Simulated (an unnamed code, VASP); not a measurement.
# SnS2 (Berndtite-2T): VASP beside the unnamed code, part 2 of 2

One calculation is typed for both programs; each brings its own data sets. How far apart do they land? The structure shown is the start of the unnamed-code relaxation below; VASP solves that cell, so the two are compared at the walk's first step.

VASP 6.6.1 and the unnamed code.

So far. Step 3 (VASP: single point, PBE with D3(BJ), start cell, pair 1): The run ends at a pressure of -2.51 GPa, with forces up to 0.12 eV/Å.

### 6. VASP: single point, PBE with D3(BJ), start cell, pair 2

Level of this step: PBE with D3(BJ); plane waves and PAW (S, Sn_d) (VASP).

The same cell, functional, mesh and smearing now go to VASP, with its own data sets.

File INCAR:

```
SYSTEM = SnS2
PREC = Accurate
ENCUT = 400
EDIFF = 1E-06
NELM = 120
ISMEAR = 0
SIGMA = 0.02
LREAL = .FALSE.
ALGO = Normal
GGA = PE
IVDW = 12
NBANDS = 19
LORBIT = 11
LWAVE = .FALSE.
LCHARG = .FALSE.
ISIF = 2
LASPH = .TRUE.
GGA_COMPAT = .FALSE.
EFERMI = MIDGAP
KPAR = 2
```

File POSCAR:

```
SnS2
1.0
    3.7796290000      0.0000000000      0.0000000000
   -1.8898140000      3.2732550000      0.0000000000
    0.0000000000      0.0000000000      5.6911340000
S Sn
2 1
Direct
    0.3333333333      0.6666666667      0.2551626794
    0.6666666667      0.3333333333      0.7448373206
    0.0000000000      0.0000000000      0.0000000000
```

File KPOINTS:

```
Automatic mesh
0
Gamma
12 12 8
0 0 0
```

Potentials, in the order of the species: S and Sn_d (PBE family, release 64).

Command:

```console
$ mpirun -np 2 vasp_std
```

Numbers of over 12 decimals in the logs are rounded to 6 here.

Output:

```text
[... set-up lines as in an earlier step ...]
 entering main loop
       N       E                     dE             d eps       ncg     rms          rms(c)
DAV:   1     0.187785944029E+03    0.18779E+03   -0.10933E+04  5093   0.136E+03
DAV:   2     0.701304645088E+01   -0.18077E+03   -0.17485E+03  5534   0.350E+02
DAV:   3    -0.129509337029E+02   -0.19964E+02   -0.19534E+02  6115   0.110E+02
DAV:   4    -0.136321779272E+02   -0.68124E+00   -0.67986E+00  6173   0.217E+01
[...]
DAV:  12    -0.131386581908E+02    0.10936E-05   -0.38169E-06  6394   0.147E-02    0.151E-02
DAV:  13    -0.131386606108E+02   -0.24201E-05   -0.44261E-06  5370   0.150E-02    0.640E-03
DAV:  14    -0.131386605928E+02    0.18026E-07   -0.86389E-08  3507   0.234E-03
   1 F= -.14083987E+02 E0= -.14083987E+02  d E =0.000000E+00
```

From OUTCAR (step 6):

```text
 Edisp (eV)   -0.94533

  Total      -1.92924    -1.92924    -0.44572    -0.00000     0.00000     0.00000
  in kB     -43.90038   -43.90039   -10.14251    -0.00001     0.00000     0.00000
  external pressure =      -32.65 kB  Pullay stress =        0.00 kB

 POSITION                                       TOTAL-FORCE (eV/Angst)
 -----------------------------------------------------------------------------------
      0.00000      2.18217      1.45217        -0.000000      0.000000     -0.114356
      1.88981      1.09108      4.23897         0.000000     -0.000000      0.114356
      0.00000      0.00000      0.00000         0.000000      0.000000      0.000000
 -----------------------------------------------------------------------------------
    total drift:                                0.000000      0.000000      0.000000

  FREE ENERGIE OF THE ION-ELECTRON SYSTEM (eV)
  ---------------------------------------------------
  free  energy   TOTEN  =       -14.0839872326 eV

  energy  without entropy=      -14.0839872326  energy(sigma->0) =      -14.08398723

[... 1 part as in an earlier step ...]

[... 2 further parts left out ...]
[key lines of the parts left out:]
E-fermi :   5.1462
```

The run ends at a pressure of -3.26 GPa, with forces up to 0.11 eV/Å.

### 7. Side by side

Forces (eV/Å; atoms numbered as in POSCAR):

```csv
atom,"unnamed code x, y, z","VASP x, y, z"
S1,"0.000, 0.000, -0.110","0.000, 0.000, -0.114"
S2,"0.000, 0.000, 0.110","0.000, 0.000, 0.114"
Sn3,"0.000, 0.000, 0.000","0.000, 0.000, 0.000"
```

The forces differ by 2.0 meV/Å r.m.s., which is 3.6 % of the r.m.s. force of 0.054 eV/Å (both taken over all components).

### 8. The unnamed code: relaxation, PBE with D3(BJ)

The two programs are compared at the cell with which this relaxation starts, whose forces are those of its first step. The cell compared in this pair holds 70.96 Å³, against 70.41 Å³ for the pair before.

The structure compared here is the start of the unnamed-code relaxation; VASP solves that cell, so the two are compared at the walk's first step.

File input.yaml:

```yaml
crystal:
  lattice:
    - [3.8163243701, 0.0, 0.0]
    - [-1.908162185, 3.3050338536, 0.0]
    - [0.0, 0.0, 5.6262511618]
  atoms:
    - { symbol: S, position: [0.3333333333, 0.6666666667, 0.2557470836] }
    - { symbol: S, position: [0.6666666667, 0.3333333333, 0.7442529164] }
    - { symbol: Sn, position: [0.0, 0.0, 0.0] }
kpoints:
  mp_grid: { grid: [12, 12, 8] }
hamiltonian:
  xc: pbe
  dispersion: d3bj
  pseudopotentials: { kind: paw, paw: { folder: soft_1 } }
scf:
  occupations: { method: gaussian, width: 0.02 }
output:
  forces: true
  stress: true
  eigenvalues: true
relax:
  adjacent_minimum: "off"
  f_tol: 0.001
  max_steps: 60
  cell: { stress_tol: 0.01, fix: [a, b, gamma] }
```

Command:

```console
$ dft run input.yaml --threads 4 --pin off --max-ram 10240MiB --backend cpu --events-out ev --progress --plain --runs-dir out
```

Output:

```text
[...]
Crystal: 3 atoms, lattice volume = 70.964 Å³
Basis set: ecut = 420 eV, 1387 PW (Γ), exchange–correlation on 54×54×80 points (8 copies of the dense FFT grid, shifted against one another)
Bands: 17, of which v1, the nominal top of the filled ones, is band 13 counted from 1 (12 counted from 0)
Symmetry: 12 space group operations
[...]
k-points: 131 of 1152
[...]
--- Relaxed structure (6 steps of the walk, 5 accepted, 1 SCFs on fresh bases) ---
[...]
cell:  # Å, volume = 70.0744 Å³
    - [3.816324, -2.8867518479607625e-11, -1.5339776184067023e-18]
    - [-1.908162, 3.305034, -1.533977618366527e-18]
    - [-2.2614805558594292e-18, -3.9169992229408214e-18, 5.555689]
  atoms:
    - { symbol: S, position: [0.333333, 0.666667, 0.256577] }
    - { symbol: S, position: [0.666667, 0.333333, 0.743423] }
    - { symbol: Sn, position: [0, 0, 0.0] }
[key lines of the parts left out:]
SCF converged after 7 iterations
Free energy (F): -7830.389832 eV
Fermi energy:    7.031178 eV
P = ⅓ Tr σ = -3.2623 GPa (-32.623 kbar)
```

Run time: 14 s. Hardware: 4 threads of Arm Neoverse V2, shared host; peak memory 0.46 GiB.

### 9. VASP: single point, PBE with D3(BJ), start cell, pair 3

The same cell, functional, mesh and smearing now go to VASP, with its own data sets.

INCAR is that of step 6.

File POSCAR:

```
SnS2
1.0
    3.8163240000      0.0000000000      0.0000000000
   -1.9081620000      3.3050340000      0.0000000000
    0.0000000000      0.0000000000      5.6262510000
S Sn
2 1
Direct
    0.3333333333      0.6666666667      0.2557470330
    0.6666666667      0.3333333333      0.7442529670
    0.0000000000      0.0000000000      0.0000000000
```

KPOINTS is that of step 6.

Command:

```console
$ mpirun -np 2 vasp_std
```

Output:

```text
[... set-up lines as in an earlier step ...]
 entering main loop
       N       E                     dE             d eps       ncg     rms          rms(c)
DAV:   1     0.187028092317E+03    0.18703E+03   -0.10795E+04  5069   0.135E+03
DAV:   2     0.720016469584E+01   -0.17983E+03   -0.17411E+03  5454   0.351E+02
DAV:   3    -0.129502373639E+02   -0.20150E+02   -0.19732E+02  6160   0.111E+02
DAV:   4    -0.136095383222E+02   -0.65930E+00   -0.65817E+00  6140   0.215E+01
[...]
DAV:  12    -0.131085950484E+02    0.10668E-05   -0.38721E-06  6528   0.152E-02    0.152E-02
DAV:  13    -0.131085976947E+02   -0.26463E-05   -0.46160E-06  5348   0.149E-02    0.620E-03
DAV:  14    -0.131085976742E+02    0.20458E-07   -0.82366E-08  3506   0.229E-03
   1 F= -.14046527E+02 E0= -.14046527E+02  d E =-.809117-162
```

Hardware: 2 MPI ranks of Intel Xeon Platinum 8259CL at 2.50GHz (Skylake/Cascade Lake), shared host.

OUTCAR, selected parts (step 9):

```text
 Edisp (eV)   -0.93793

  Total      -2.40897    -2.40897    -0.43378     0.00000     0.00000     0.00000
  in kB     -54.38784   -54.38786    -9.79358     0.00000     0.00000     0.00000
  external pressure =      -39.52 kB  Pullay stress =        0.00 kB

 POSITION                                       TOTAL-FORCE (eV/Angst)
 -----------------------------------------------------------------------------------
     -0.00000      2.20336      1.43890         0.000000      0.000000     -0.108344
      1.90816      1.10168      4.18735        -0.000000      0.000000      0.108344
      0.00000      0.00000      0.00000         0.000000      0.000000      0.000000
 -----------------------------------------------------------------------------------
    total drift:                               -0.000000     -0.000000      0.000000

  FREE ENERGIE OF THE ION-ELECTRON SYSTEM (eV)
  ---------------------------------------------------
  free  energy   TOTEN  =       -14.0465267335 eV

  energy  without entropy=      -14.0465267335  energy(sigma->0) =      -14.04652673

[... 1 part as in an earlier step ...]

[... 2 further parts left out ...]
[key lines of the parts left out:]
E-fermi :   5.0560
```

The run ends at a pressure of -3.95 GPa, with forces up to 0.11 eV/Å.

### 10. Differences

Forces (eV/Å; atoms numbered as in POSCAR):

```csv
atom,"unnamed code x, y, z","VASP x, y, z"
S1,"0.000, 0.000, -0.105","0.000, 0.000, -0.108"
S2,"0.000, 0.000, 0.105","0.000, 0.000, 0.108"
Sn3,"0.000, 0.000, 0.000","0.000, 0.000, 0.000"
```

The forces differ by 1.6 meV/Å r.m.s., which is 3.2 % of the r.m.s. force of 0.051 eV/Å (both taken over all components).

### 11. Summary of results

| Quantity | Value |
| --- | --- |
| r.m.s. force difference (single point, PBE with D3(BJ), start cell, pair 1) | 2.2 meV/Å |
| r.m.s. force difference (single point, PBE with D3(BJ), start cell, pair 2) | 2.0 meV/Å |
| r.m.s. force difference (single point, PBE with D3(BJ), start cell, pair 3) | 1.6 meV/Å |

**Reading.** The r.m.s. force difference is 2.2 meV/Å (single point, PBE with D3(BJ), start cell, pair 1), within the 12 meV/Å picked in this series as the mark of a large difference. 13 further pairs of this series are not shown here. Such differences can come from data sets, numerical settings and the points named under the comparisons, not from the functional's error against experiment.

[Lines on the potential files, build, host, timing and source positions are cut from VASP's logs without a mark.]

[Logs are printed without paths, hosts, clocks, repeated set-up lines and the standing remarks that a program may print on its own settings, such as how far it seeks lower states.]

[Hosts, paths, dates, database ids (printed as entryN), source tags and the programs' standing remarks are cut or masked in the printed files.]

[VASP runs that did not converge can be left out without a line of their own.]
